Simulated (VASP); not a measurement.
# K8Ta9O24 (a cell with a defect) in VASP: electric field gradients with LDA

Aim: the electric field gradients of K8Ta9O24 (a cell with a defect) with LDA.

Program: VASP 6.6.1. These are calculated values, not measurements. Logs are shortened: lines on timing, memory, paths and dates and some standing lists are left out, and cuts for length are marked.

### Step 1. The cell of the first run

The cell holds a defect, 41 atoms: a = 7.904 Å, b = 7.904 Å, c = 7.904 Å, α = 90.00°, β = 90.00°, γ = 90.00°.

### Step 2. Electric field gradients, LDA, collinear spin

The input, INCAR:

```
PREC = Accurate ; ENCUT = 520
EDIFF = 1E-8 ; ISMEAR = -1
SIGMA = 0.01 ; LREAL = Auto
LASPH = T ; NELM = 150
ALGO = Normal ; ISIF = 2
LWAVE = F ; LCHARG = F
ISPIN = 2 ; MAGMOM = 0 0.01 0 0 0 0 0 0 0.04 0.01 0.02 0 0.06 0.01 0.02 0 0.17 0.03 0.01 0.04 0 0.02 0 0.01 0 0.02 0 0 0 0.03 0.01 0 0 0.02 0 0.01 0 0 0 0 0
LORBIT = 11 ; NUPDOWN = 1.0
LMAXMIX = 4 ; LEFG = T
NELECT = 311.0 ; NBANDS = 188
KPAR = 2 ; NCORE = 4
```

The input, KPOINTS:

```
Automatic mesh
0
Gamma
  2 2 2
  0.5 0.5 0.5
```

The input, POSCAR:

```
K8Ta9O24
1.0
    7.9039561241      0.0000000000      0.0000000000
    0.0000000000      7.9039561241      0.0000000000
    0.0000000000      0.0000000000      7.9039561241
K Ta O
8 9 24
Direct
    0.2502337060      0.2667457605      0.2779945854
    0.2491185684      0.2951984406      0.6435626746
    0.2502334269      0.7503812279      0.2633421529
    0.2494174103      0.7466593844      0.7459047483
    0.7494788309      0.2563494440      0.2578308671
    0.7490739030      0.2568175667      0.7468366402
    0.7488445083      0.7432367031      0.2581414105
    0.7496411978      0.7386373081      0.7467509299
   -0.0157688974     -0.0229981450      0.0232477040
   -0.0014170893      0.0105781308      0.5097591573
   -0.0044894622      0.4913912710     -0.0081891565
   -0.0050327547      0.5171607598      0.4896491450
    0.5110015472     -0.0217143175      0.0234352986
    0.4999856063      0.0106587922      0.5104679777
    0.5064092525      0.4937709372     -0.0066202035
    0.5051146079      0.5170345011      0.4914892682
    0.2510855493      0.1811754304     -0.0832980657
    0.0153846437      0.2356341155      0.0189084159
   -0.0275072047     -0.0095551207      0.2624278418
    0.2483777808     -0.0082510516      0.0647296444
   -0.0083579363      0.2574307801      0.4915597031
    0.0702442033      0.0402838417      0.7772398075
    0.2497548920      0.0102201220      0.4868976522
    0.0074508542      0.7396679690     -0.0081688354
    0.0036779140      0.5105041256      0.2416229597
    0.2508614390      0.4368292193     -0.0281205548
   -0.0036448456      0.7614554139      0.5168860055
   -0.0020502451      0.4922233712      0.7463396520
    0.2494165821      0.5256064158      0.4843959745
    0.4851023271      0.2382404994      0.0174160963
    0.5272485046     -0.0077085100      0.2622651155
    0.7490681425     -0.0142831647     -0.0202750655
    0.5072593552      0.2576088629      0.4917427681
    0.4315972089      0.0402429876      0.7754218459
    0.7498602337      0.0058792161      0.5468100465
    0.4923409277      0.7402561434     -0.0069953495
    0.4964457050      0.5103949885      0.2419468810
    0.7504777793      0.4816696767     -0.0035172437
    0.5024843943      0.7617341890      0.5165421230
    0.5015913928      0.4939481317      0.7460025293
    0.7497337228      0.5130862479      0.4897657409
```

Potentials or basis: VASP PAW LDA potentials, release 64 (K_sv, Ta_pv, O).

Run with:

```console
$ cat potpaw_LDA.64/K_sv/POTCAR potpaw_LDA.64/Ta_pv/POTCAR potpaw_LDA.64/O/POTCAR > POTCAR
$ mpirun -np 8 vasp_std > vasp.out
```

OUTCAR:

```text
PREC = Accurate
   ENCUT = 520
   EDIFF = 1E-8
   ISMEAR = -1
   LREAL = Auto
   LASPH = T
   NELM = 150
   ISIF = 2
   ISPIN = 2
   LORBIT = 11
   NUPDOWN = 1.0
   NELECT = 311.0

 ion  position               nearest neighbor table
   1  0.250  0.267  0.278-  23 2.61  29 2.62  33 2.64  21 2.65  20 2.75  37 2.75  25 2.76  26 2.77
                            18 2.77  30 2.78   2 2.90  17 2.93  12 3.28  16 3.29  14 3.37  10 3.38
   2  0.249  0.295  0.644-  29 2.21  17 2.34  21 2.38  33 2.39  23 2.57  28 2.65  40 2.67  22 2.68
                            34 2.69  26 2.83   1 2.90  12 2.93  16 2.93  14 3.18  10 3.18   4 3.66
   3  0.250  0.750  0.263-  20 2.47  29 2.49  23 2.71  37 2.72  25 2.72  39 2.83  27 2.84  36 2.87
                            24 2.88  12 3.27  16 3.27  13 3.33   9 3.35  14 3.46  10 3.46  15 3.57
   4  0.249  0.747  0.746-  27 2.70  39 2.70  29 2.71  24 2.73  22 2.73  36 2.74  34 2.74  40 2.82
                            28 2.83  16 3.38  12 3.38  14 3.43  10 3.43  11 3.45  15 3.46  13 3.53
   5  0.749  0.256  0.258-  21 2.66  33 2.66  38 2.73  31 2.73  41 2.73  19 2.74  30 2.83  18 2.83
                            37 2.84  25 2.84  12 3.37  16 3.37  15 3.40  10 3.41  14 3.41  11 3.41
   6  0.749  0.257  0.747-  35 2.54  38 2.66  28 2.71  40 2.71  33 2.78  21 2.78  32 2.82  41 2.87
                            11 3.31  15 3.31  14 3.34  10 3.34  16 3.47  12 3.48   9 3.62  13 3.63
   7  0.749  0.743  0.258-  41 2.58  19 2.64  31 2.64  37 2.72  25 2.73  39 2.83  27 2.83  16 3.21
                             9 3.21  12 3.21  13 3.23  15 3.46  11 3.49  14 3.51  10 3.51
   8  0.750  0.739  0.747-  35 2.64  27 2.67  39 2.68  32 2.68  41 2.70  40 2.75  28 2.76  24 2.81
                            36 2.82  38 2.83  16 3.30  12 3.31  15 3.35  11 3.37   9 3.43  13 3.45
   9  0.984  0.977  0.023-  32 1.89  19 1.90  24 1.90  18 2.06  20 2.12  22 2.12  17 2.79   7 3.21
                             3 3.35   5 3.43   8 3.43   4 3.54   6 3.62   1 3.70
  10  0.999  0.011  0.510-  21 1.96  27 1.97  19 1.97  35 1.99  23 1.99  22 2.20   2 3.18   6 3.34
                             1 3.38   5 3.41   4 3.43   3 3.46   8 3.46   7 3.51
  11  0.996  0.491  0.992-  38 1.94  28 1.94  24 1.96  25 1.98  18 2.04  26 2.07  17 3.23   6 3.31
                             8 3.37   5 3.41   4 3.45   7 3.49   1 3.51   3 3.58
  12  0.995  0.517  0.490-  41 1.94  27 1.94  25 1.96  29 2.01  28 2.04  21 2.05   2 2.93   7 3.21
                             3 3.27   1 3.28   8 3.31   5 3.37   4 3.38   6 3.48
  13  0.511  0.978  0.023-  31 1.90  36 1.90  32 1.91  30 2.07  20 2.10  34 2.12  17 2.74   7 3.23
                             3 3.33   5 3.44   8 3.45   4 3.53   6 3.63   1 3.67
  14  0.500  0.011  0.510-  33 1.96  39 1.97  31 1.98  23 1.99  35 2.00  34 2.18   2 3.18   6 3.34
                             1 3.37   5 3.41   4 3.43   3 3.46   8 3.46   7 3.51
  15  0.506  0.494  0.993-  38 1.93  36 1.95  40 1.96  37 1.97  30 2.04  26 2.08  17 3.25   6 3.31
                             8 3.35   5 3.40   7 3.46   4 3.46   1 3.52   3 3.57
  16  0.505  0.517  0.491-  41 1.93  39 1.94  37 1.97  40 2.02  29 2.02  33 2.05   2 2.93   7 3.21
                             3 3.27   1 3.29   8 3.30   5 3.37   4 3.38   6 3.47
  17  0.251  0.181  0.917-  20 1.90  30 2.06  26 2.07  18 2.08  22 2.12  34 2.13   2 2.34  13 2.74
                             9 2.79   1 2.93  11 3.23  15 3.25   4 3.69
  18  0.015  0.236  0.019-  11 2.04   9 2.06  17 2.08   1 2.77   5 2.83
  19  0.972  0.990  0.262-   9 1.90  10 1.97   7 2.64   5 2.74
  20  0.248  0.992  0.065-  17 1.90  13 2.10   9 2.12   3 2.47   1 2.75
  21  0.992  0.257  0.492-  10 1.96  12 2.05   2 2.38   1 2.65   5 2.66   6 2.78
  22  0.070  0.040  0.777-   9 2.12  17 2.12  10 2.20   2 2.68   4 2.73
  23  0.250  0.010  0.487-  14 1.99  10 1.99   2 2.57   1 2.61   3 2.71
  24  0.007  0.740  0.992-   9 1.90  11 1.96   4 2.73   8 2.81   3 2.88
  25  0.004  0.511  0.242-  12 1.96  11 1.98   3 2.72   7 2.73   1 2.76   5 2.84
  26  0.251  0.437  0.972-  17 2.07  11 2.07  15 2.08   1 2.77   2 2.83
  27  0.996  0.761  0.517-  12 1.94  10 1.97   8 2.67   4 2.70   7 2.83   3 2.84
  28  0.998  0.492  0.746-  11 1.94  12 2.04   2 2.65   6 2.71   8 2.76   4 2.83
  29  0.249  0.526  0.484-  12 2.01  16 2.02   2 2.21   3 2.49   1 2.62   4 2.71
  30  0.485  0.238  0.017-  15 2.04  17 2.06  13 2.07   1 2.78   5 2.83
  31  0.527  0.992  0.262-  13 1.90  14 1.98   7 2.64   5 2.73
  32  0.749  0.986  0.980-   9 1.89  13 1.91   8 2.68   6 2.82
  33  0.507  0.258  0.492-  14 1.96  16 2.05   2 2.39   1 2.64   5 2.66   6 2.78
  34  0.432  0.040  0.775-  13 2.12  17 2.13  14 2.18   2 2.69   4 2.74
  35  0.750  0.006  0.547-  10 1.99  14 2.00   6 2.54   8 2.64
  36  0.492  0.740  0.993-  13 1.90  15 1.95   4 2.74   8 2.82   3 2.87
  37  0.496  0.510  0.242-  15 1.97  16 1.97   7 2.72   3 2.72   1 2.75   5 2.84
  38  0.750  0.482  0.996-  15 1.93  11 1.94   6 2.66   5 2.73   8 2.83
  39  0.502  0.762  0.517-  16 1.94  14 1.97   8 2.68   4 2.70   7 2.83   3 2.83
  40  0.502  0.494  0.746-  15 1.96  16 2.02   2 2.67   6 2.71   8 2.75   4 2.82
  41  0.750  0.513  0.490-  16 1.93  12 1.94   7 2.58   8 2.70   5 2.73   6 2.87

  LATTYP: Found a simple cubic cell.
[... 942 lines left out ...]

 spin component 2

 k-point     1 :       0.2500    0.2500    0.2500
  band No.  band energies     occupation
      1     -32.7287      1.00000
      2     -32.4346      1.00000
      3     -32.3711      1.00000
      4     -32.0831      1.00000
      5     -32.0741      1.00000
      6     -32.0382      1.00000
[... 669 lines left out ...]
    166       6.3406      0.00000
    167       6.5515      0.00000
 [bands above 167 left out]

------------------------ aborting loop because EDIFF is reached ----------------------------------------

  FORCE on cell =-STRESS in cart. coord.  units (eV):
  Direction    XX          YY          ZZ          XY          YZ          ZX
  --------------------------------------------------------------------------------------
  -------------------------------------------------------------------------------------
  Total      -19.5551343    -14.2420468    -18.1209894      0.0331129    -11.2562738      0.1137010
  in kB      -63.4509052    -46.2114321    -58.7975088      0.1074420    -36.5234395      0.3689276
  external PRESSURE =     -56.1532820 kB  Pullay stress =       0.0000000 kB

 VOLUME and BASIS-vectors are now :
 -----------------------------------------------------------------------------
  energy-cutoff  :      520.00
  volume of cell :      493.78
      direct lattice vectors                 reciprocal lattice vectors
     7.903956124  0.000000000  0.000000000     0.126518921  0.000000000  0.000000000
     0.000000000  7.903956124  0.000000000     0.000000000  0.126518921  0.000000000
     0.000000000  0.000000000  7.903956124     0.000000000  0.000000000  0.126518921

 POSITION                                       TOTAL-FORCE (eV/Angst)
 -----------------------------------------------------------------------------------
      1.97784      2.10835      2.19726        -0.004314     -0.008533     -0.017835
      1.96902      2.33324      5.08669        -0.012685      0.043124     -0.007655
      1.97783      5.93098      2.08144        -0.013971      0.002200     -0.021016
      1.97138      5.90156      5.89560         0.006115      0.002365      0.009073
      5.92385      2.02617      2.03788        -0.000816     -0.008866     -0.012083
      5.92065      2.02987      5.90296         0.002001     -0.000365      0.006835
[... 33 lines left out ...]
      3.96456      3.90414      5.89637         0.009799     -0.007104     -0.022166
      5.92586      4.05541      3.87109         0.008822      0.001046      0.002927
 -----------------------------------------------------------------------------------
    total drift:                               -0.004181      0.004828     -0.016325

  FREE ENERGIE OF THE ION-ELECTRON SYSTEM (eV)
  ---------------------------------------------------
  free  energy   TOTEN  =      -385.2941188996 eV

  energy  without entropy=     -385.2941188996  energy(sigma->0) =     -385.29411890

 Electric field gradients (V/A^2)
---------------------------------------------------------------------
 ion       V_xx      V_yy      V_zz      V_xy      V_xz      V_yz
---------------------------------------------------------------------
   1     -14.486   -16.336    30.821    -0.275    -0.728    10.435
   2     -67.383   -45.283   112.666     0.274     1.085   -46.811
   3      16.176   -16.068    -0.108     0.344    -0.314    22.511
   4      -6.097     1.630     4.467     0.646     0.473    -4.832
   5      -7.483     4.247     3.236    -0.440    -0.128     2.993
   6      10.468    -9.973    -0.495    -0.270     0.239   -15.632
[... 33 lines left out ...]
  40      -8.849    -0.965     9.814     0.831     2.312     1.618
  41       5.778    -6.148     0.370    -0.138     0.350    -2.199
---------------------------------------------------------------------

 Electric field gradients after diagonalization (V/A^2)
 (convention: |V_zz| > |V_xx| > |V_yy|)
----------------------------------------------------------------------
 ion       V_xx      V_yy      V_zz     asymmetry (V_yy - V_xx)/ V_zz
----------------------------------------------------------------------
   1     -18.545   -14.495    33.040       0.123
   2     -67.421   -58.081   125.502       0.074
   3      16.189    15.787   -31.976       0.013
   4      -6.248    -1.837     8.085       0.546
   5       6.789     0.711    -7.499       0.810
   6      11.258    10.311   -21.569       0.044
[... 33 lines left out ...]
  40      -9.180    -1.174    10.354       0.773
  41       5.808     1.013    -6.821       0.703
----------------------------------------------------------------------

           NMR quadrupolar parameters

 Cq : quadrupolar parameter    Cq=e*Q*V_zz/h
 eta: asymmetry parameters     (V_yy - V_xx)/ V_zz
 Q  : nuclear electric quadrupole moment in mb (millibarn)
----------------------------------------------------------------------
 ion       Cq(MHz)       eta       Q (mb)
----------------------------------------------------------------------
   1       0.080       0.123       1.000
   2       0.303       0.074       1.000
   3      -0.077       0.013       1.000
   4       0.020       0.546       1.000
   5      -0.018       0.810       1.000
   6      -0.052       0.044       1.000
[... 33 lines left out ...]
  40       0.025       0.773       1.000
  41      -0.016       0.703       1.000
----------------------------------------------------------------------

 total charge

# of ion       s       p       d       tot
------------------------------------------
    1        1.964   5.583   0.066   7.613
    2        1.987   5.612   0.176   7.775
    3        1.961   5.582   0.054   7.596
    4        1.959   5.574   0.048   7.580
    5        1.958   5.574   0.047   7.580
    6        1.959   5.574   0.049   7.582
[... 33 lines left out ...]
   40        1.553   3.480   0.000   5.033
   41        1.558   3.514   0.000   5.071
--------------------------------------------------
tot         56.111 185.582  19.670 261.363

 magnetization (x)

# of ion       s       p       d       tot
------------------------------------------
    1        0.000   0.000   0.000   0.000
    2        0.000   0.002   0.008   0.010
    3       -0.000   0.000   0.001   0.001
    4       -0.000  -0.000   0.000   0.000
    5        0.000   0.000   0.000   0.000
    6        0.000   0.000   0.000   0.000
[... 33 lines left out ...]
   40        0.000   0.002   0.000   0.002
   41       -0.000  -0.000   0.000  -0.000
--------------------------------------------------
tot          0.016   0.162   0.627   0.805
```

Wall time 2.5 min (8 MPI ranks of Intel Xeon 6975P-C (Granite Rapids), shared host); peak memory 0.28 GiB.

Results:

```yaml
Free_energy: -385.2941 eV
Largest_force: 0.209 eV/Å
Net_moment: 1.00 μB per cell
Site_moments: K +0.00, +0.01 (each value once); Ta +0.09, +0.01, +0.03, +0.00, +0.13, +0.02, +0.04, +0.32 (each value once); O +0.02, +0.01, +0.03, +0.00, -0.00 (each value once) μB
Largest_electric_field_gradient_by_atom: K +33.0, +125.5, -32.0, +8.1, -7.5, -21.6, +15.2, -6.8; Ta -91.1, +332.0, -195.9, +91.5, -89.4, +314.1, -178.1, +82.4, +405.6; O -35.6, +22.6, -23.8, +15.7, -55.3, +12.8, -16.2, +10.6, -30.6, -16.6, -9.6, +22.3, +31.3, +20.5, -2.9, +15.8, -52.7, -31.2, -15.6, +10.8, -24.2, -15.9, +10.4, -6.8 V/Å²
Valence_electrons_inside_the_program's_atomic_spheres: K 7.61, 7.78, 7.60, 7.58, 7.59 (each value once); Ta 8.90, 8.71, 8.78, 8.79, 8.96 (each value once); O 5.06, 5.05, 5.07, 5.04, 5.00, 5.03, 5.02 (each value once)
```

Forces on the atoms (eV/Å):
```
K   -0.004 -0.009 -0.018
K   -0.013  0.043 -0.008
K   -0.014  0.002 -0.021
K    0.006  0.002  0.009
K   -0.001 -0.009 -0.012
K    0.002  0.000  0.007
K    0.005  0.005 -0.016
K    0.007  0.009  0.022
Ta   0.173  0.057 -0.104
Ta   0.020  0.013  0.119
Ta  -0.016  0.069  0.074
Ta   0.004 -0.055  0.044
Ta   0.043  0.080 -0.023
Ta   0.025  0.030  0.062
Ta  -0.104 -0.081 -0.004
Ta  -0.052 -0.071  0.022
Ta   0.036 -0.054 -0.001
O   -0.027  0.104 -0.009
O   -0.040  0.020  0.053
O    0.024 -0.118  0.149
O   -0.021  0.017 -0.049
O   -0.047 -0.023 -0.119
O   -0.030 -0.033 -0.017
O    0.020 -0.070 -0.005
O    0.005 -0.022 -0.001
O   -0.098  0.057  0.002
O   -0.001  0.014  0.036
O    0.012  0.012 -0.083
O    0.029  0.070 -0.061
O    0.120 -0.055  0.019
O   -0.027  0.003  0.062
O   -0.072 -0.001 -0.030
O    0.040  0.047 -0.029
O   -0.037  0.000 -0.061
O    0.000 -0.017  0.005
O   -0.024 -0.026 -0.043
O   -0.013 -0.017  0.017
O    0.027 -0.001  0.012
O    0.024  0.012  0.019
O    0.010 -0.007 -0.022
O    0.009  0.001  0.003
```

Electric field gradients, principal values (V/Å²):
| atom | least | middle | greatest (by size) |
| --- | --- | --- | --- |
| 1 K | -14.495 | -18.545 | 33.040 |
| 2 K | -58.081 | -67.421 | 125.502 |
| 3 K | 15.787 | 16.189 | -31.976 |
| 4 K | -1.837 | -6.248 | 8.085 |
| 5 K | 0.711 | 6.789 | -7.499 |
| 6 K | 10.311 | 11.258 | -21.569 |
| 7 K | -3.024 | -12.159 | 15.183 |
| 8 K | 1.017 | 5.784 | -6.801 |
| 9 Ta | 40.123 | 51.025 | -91.148 |
| 10 Ta | -108.357 | -223.623 | 331.980 |
| 11 Ta | 39.600 | 156.261 | -195.861 |
| 12 Ta | -5.718 | -85.762 | 91.480 |
| 13 Ta | 30.244 | 59.155 | -89.399 |
| 14 Ta | -96.845 | -217.277 | 314.123 |
| 15 Ta | 32.047 | 146.063 | -178.110 |
| 16 Ta | -8.810 | -73.581 | 82.391 |
| 17 Ta | -182.296 | -223.274 | 405.569 |
| 18 O | 1.893 | 33.707 | -35.600 |
| 19 O | -6.265 | -16.381 | 22.646 |
| 20 O | 10.121 | 13.672 | -23.793 |
| 21 O | -2.965 | -12.702 | 15.667 |
| 22 O | 9.181 | 46.160 | -55.341 |
| 23 O | -1.664 | -11.160 | 12.823 |
| 24 O | 7.548 | 8.650 | -16.198 |
| 25 O | -2.564 | -8.054 | 10.618 |
| 26 O | 2.642 | 27.986 | -30.628 |
| 27 O | 6.680 | 9.899 | -16.579 |
| 28 O | 0.054 | 9.520 | -9.573 |
| 29 O | -3.469 | -18.878 | 22.348 |
| 30 O | -0.026 | -31.321 | 31.347 |
| 31 O | -4.739 | -15.743 | 20.482 |
| 32 O | 0.373 | 2.531 | -2.904 |
| 33 O | -3.329 | -12.471 | 15.800 |
| 34 O | 5.976 | 46.752 | -52.728 |
| 35 O | 13.452 | 17.721 | -31.174 |
| 36 O | 6.154 | 9.403 | -15.557 |
| 37 O | -2.566 | -8.221 | 10.787 |
| 38 O | 8.018 | 16.168 | -24.186 |
| 39 O | 6.204 | 9.689 | -15.893 |
| 40 O | -1.174 | -9.180 | 10.354 |
| 41 O | 1.013 | 5.808 | -6.821 |

Caveat: the k points lie up to 0.40 Å⁻¹ apart; the cell carries a net charge on a neutralising background, which shifts energy and pressure; the cell is charged against a uniform background, so pressure and absolute levels hang on convention; without QUAD_EFG the Cq values of the log hold for a quadrupole moment of 1 mb, not for the nuclei; the total moment is fixed, so each spin has its own Fermi level.
